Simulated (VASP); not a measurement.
## CrBr2: equation of state with PBE

CrBr2:

```
CELL_PARAMETERS angstrom
3.74467 -1.83106 0.00000
3.74467 1.83106 0.00000
-0.72685 0.00000 6.46595
ATOMIC_POSITIONS crystal
Br 0.35423 0.35423 0.76677
Br 0.64577 0.64577 0.23323
Cr 0.00000 0.00000 0.00000
```

The cell is a database's computed one.

| Item | Value |
| --- | --- |
| Program | VASP 6.6.1 |
| Task | equation of state |
| Functional | PBE |
| Potentials or basis | VASP PAW PBE potentials, release 64 (Br, Cr_pv) |
| Cutoff | 520 eV |
| k mesh | 8 × 8 × 4 |
| Occupations | fermi-dirac, width 0.05 eV |
| Spin | collinear spin, ferromagnetic start |
| Starting moments | [0.0, 0.0, 3.0] μB |

- Equilibrium volume: 29.41 Å³/atom
- Bulk modulus at fixed shape and positions: 37 GPa
- Pressure derivative of the bulk modulus: 4.6

Energy against volume, from the lowest point:
```tsv
volume (Å³/atom)	energy (meV/atom)
27.783	11.53
28.374	4.42
28.966	0.70
29.557	0.00
30.148	2.00
30.739	6.42
31.330	13.00
```

All runs of the series together: 42 min on 1 thread of Intel(R) Xeon(R) Platinum 8488C (Sapphire Rapids), on a shared host.

Caveat: the cell was scaled at fixed shape and fractional positions, which overstates the stiffness of a crystal with free parameters, most of all of layers and chains; this functional lacks dispersion, which binds the layers, so the pressure and a relaxed spacing across them are unreliable.
